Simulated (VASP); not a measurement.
# NiGe: pressure against volume, fitted and tested on a withheld row

System: NiGe, 4 Ge and 4 Ni in the cell, space group Pnma. From the study “A VASP study of NiGe (RPBE): structure first, properties next”.

Method: RPBE, spin-polarised from a ferromagnetic start; plane waves and PAW (Ge_d, Ni) (VASP 6.6.1). Settings shared by all rows: PAW datasets (Ge_d, Ni), PAW release PBE 64, 4×7×4 k-mesh, ENCUT 410 eV, ISMEAR 0, SIGMA 0.05 eV, starting moments 0 0 0 0 1 1 1 1 μB. Spin-orbit coupling is left out; it would split some degenerate bands. The k-sampling is coarse for a metal, so the Fermi level, moments, pressures and the shape of the cell carry errors. Only the typed magnetic starts were tried, so the magnetic ground state may differ and with it the other results. Modes at Γ alone can't show that the crystal is stable at other wave vectors. No search among competing phases was made, and a listed structure need not be the one stable at ambient conditions. All values are for a static lattice at zero temperature.

Each row is one run; the cell is scaled evenly and the fractional positions agree within 0.0002.

The table, with one value held back:

```
volume (Å³/atom)  pressure (GPa)
          13.193               ?
          13.474            5.94
          13.755            2.78
          14.035           -0.03
          14.316           -2.53
          14.597           -4.77
          14.878           -6.74
```

Q: Fit the rows given and predict the pressure at volume = 13.193 Å³/atom.

**Law.** The bulk modulus is B = −dP/d ln V, and it changes with volume, so the pressure is fitted as a parabola in u = ln(V/14.035). In symbols, P = c0 + c1 u + c2 u², with pressure in GPa.

**Fit.** Least squares on 6 rows gives c0 = -0.022513, c1 = -133.272 and c2 = 312.013.

| volume (Å³/atom) | u | computed | fit | computed − fit |
| --- | --- | --- | --- | --- |
| 13.474 | -0.040792 | 5.94 | 5.933 | 0.007 |
| 13.755 | -0.020152 | 2.78 | 2.790 | -0.010 |
| 14.035 | 0 | -0.03 | -0.023 | -0.007 |
| 14.316 | 0.019824 | -2.53 | -2.542 | 0.012 |
| 14.597 | 0.039262 | -4.77 | -4.774 | 0.004 |
| 14.878 | 0.058329 | -6.74 | -6.735 | -0.005 |

At V = 14.035, where u = 0, the slope gives B = −dP/d ln V = 133 GPa. The fit crosses zero pressure at u = -1.7e-4, V = 14.03 Å³/atom.

Shape and fractional positions are held, so this modulus can lie above that of a cell free to relax.

The printed pressures lie about 0.55 GPa under −dE/dV of the same runs, a sign of an unconverged basis, so the zero of this fit need not be the minimum of the energy.

**Prediction.** At volume = 13.193 Å³/atom, u = -0.061868, so the law predicts 9.417 GPa. The computed value is 9.50 GPa, 0.083 above the prediction (0.9 % of it). The row lies beyond the fitted rows, so this is an extrapolation. The miss is 10 times the rms residual of the fit, 0.008.

Wall times in the study that this comes from, which may hold more runs than are used here (VASP, SCF, RPBE, spin-polarised, NiGe, 8 atoms, k-mesh 4×7×4, cutoff 410 eV): 7 runs, 33 to 41 s each, on 4 MPI ranks of Intel Xeon 6975P-C (Granite Rapids), shared host.

[Lines on the potential files, build, host, timing and source positions are cut from VASP's logs without a mark.]

[Logs are printed without paths, hosts, clocks, repeated set-up lines and the standing remarks that a program may print on its own settings, such as how far it seeks lower states.]

[Hosts, paths, dates, database ids (printed as entryN), source tags and the programs' standing remarks are cut or masked in the printed files.]

[A measured line is paired with the nearest computed mode of its activity, which favours agreement.]

[In band tables of VASP the shares of atoms and orbitals are scaled to a sum of 1 inside the atoms' spheres.]
